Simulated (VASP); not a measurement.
Mg3CdO4: single point with PBEsol

Mg3CdO4:

```
CELL_PARAMETERS angstrom
4.44664 0.00000 0.00000
0.00000 4.44664 0.00000
0.00000 0.00000 4.44664
ATOMIC_POSITIONS crystal
Mg 0.00000 0.50000 0.50000
Mg 0.50000 0.00000 0.50000
Mg 0.50000 0.50000 0.00000
Cd 0.00000 0.00000 0.00000
O 0.50000 0.00000 0.00000
O 0.50000 0.50000 0.50000
O 0.00000 0.00000 0.50000
O 0.00000 0.50000 0.00000
```

The cell comes from a database or a generator and needn't be the stable form of this composition.

| Item | Value |
| --- | --- |
| Program | VASP 6.6.1 |
| Task | single point |
| Functional | PBEsol |
| Potentials or basis | VASP PAW PBE potentials, release 64 (Mg, Cd, O) |
| Cutoff | 520 eV |
| k mesh | 4 × 4 × 4 |
| Occupations | gaussian, width 0.1 eV |
| Spin | no spin polarisation |
| Dipole correction | no |
| Further INCAR settings | ALGO = Normal; EDIFF = 1e-06; NBANDS = 31 |

- Pressure: -5.0 GPa
- Band gap on the k mesh: 0.96 eV, indirect (least direct gap 2.74 eV)

Levels at points of the mesh, in eV from the valence-band top:
| k point | band 17 | band 18 | band 19 | band 20 | band 21 | band 22 | band 23 | band 24 | band 25 | band 26 |
| --- | --- | --- | --- | --- | --- | --- | --- | --- | --- | --- |
| (0.00, 0.00, 0.00) | -2.90 | -2.90 | -1.77 | -1.77 | -1.77 | 0.96 | 5.17 | 6.54 | 6.54 | 7.92 |
| (0.50, 0.00, 0.00) | -2.47 | -2.47 | -2.43 | -2.14 | -2.14 | 4.47 | 4.73 | 7.82 | 8.51 | 8.54 |
| (0.50, 0.50, 0.00) | -2.86 | -2.23 | -2.23 | -2.23 | 0.00 | 5.99 | 6.11 | 6.11 | 6.31 | 8.62 |
| (0.50, 0.50, 0.50) | -1.98 | -1.98 | -1.98 | 0.00 | 0.00 | 4.86 | 4.86 | 4.86 | 5.02 | 8.21 |

Run time: 51 s on 1 thread of Intel(R) Xeon(R) Platinum 8488C (Sapphire Rapids), with other jobs on the host, peak memory 0.21 GiB.

Caveat: the PAW data sets were made with another functional, which shifts forces and pressure a little. A k mesh can miss the band edges.
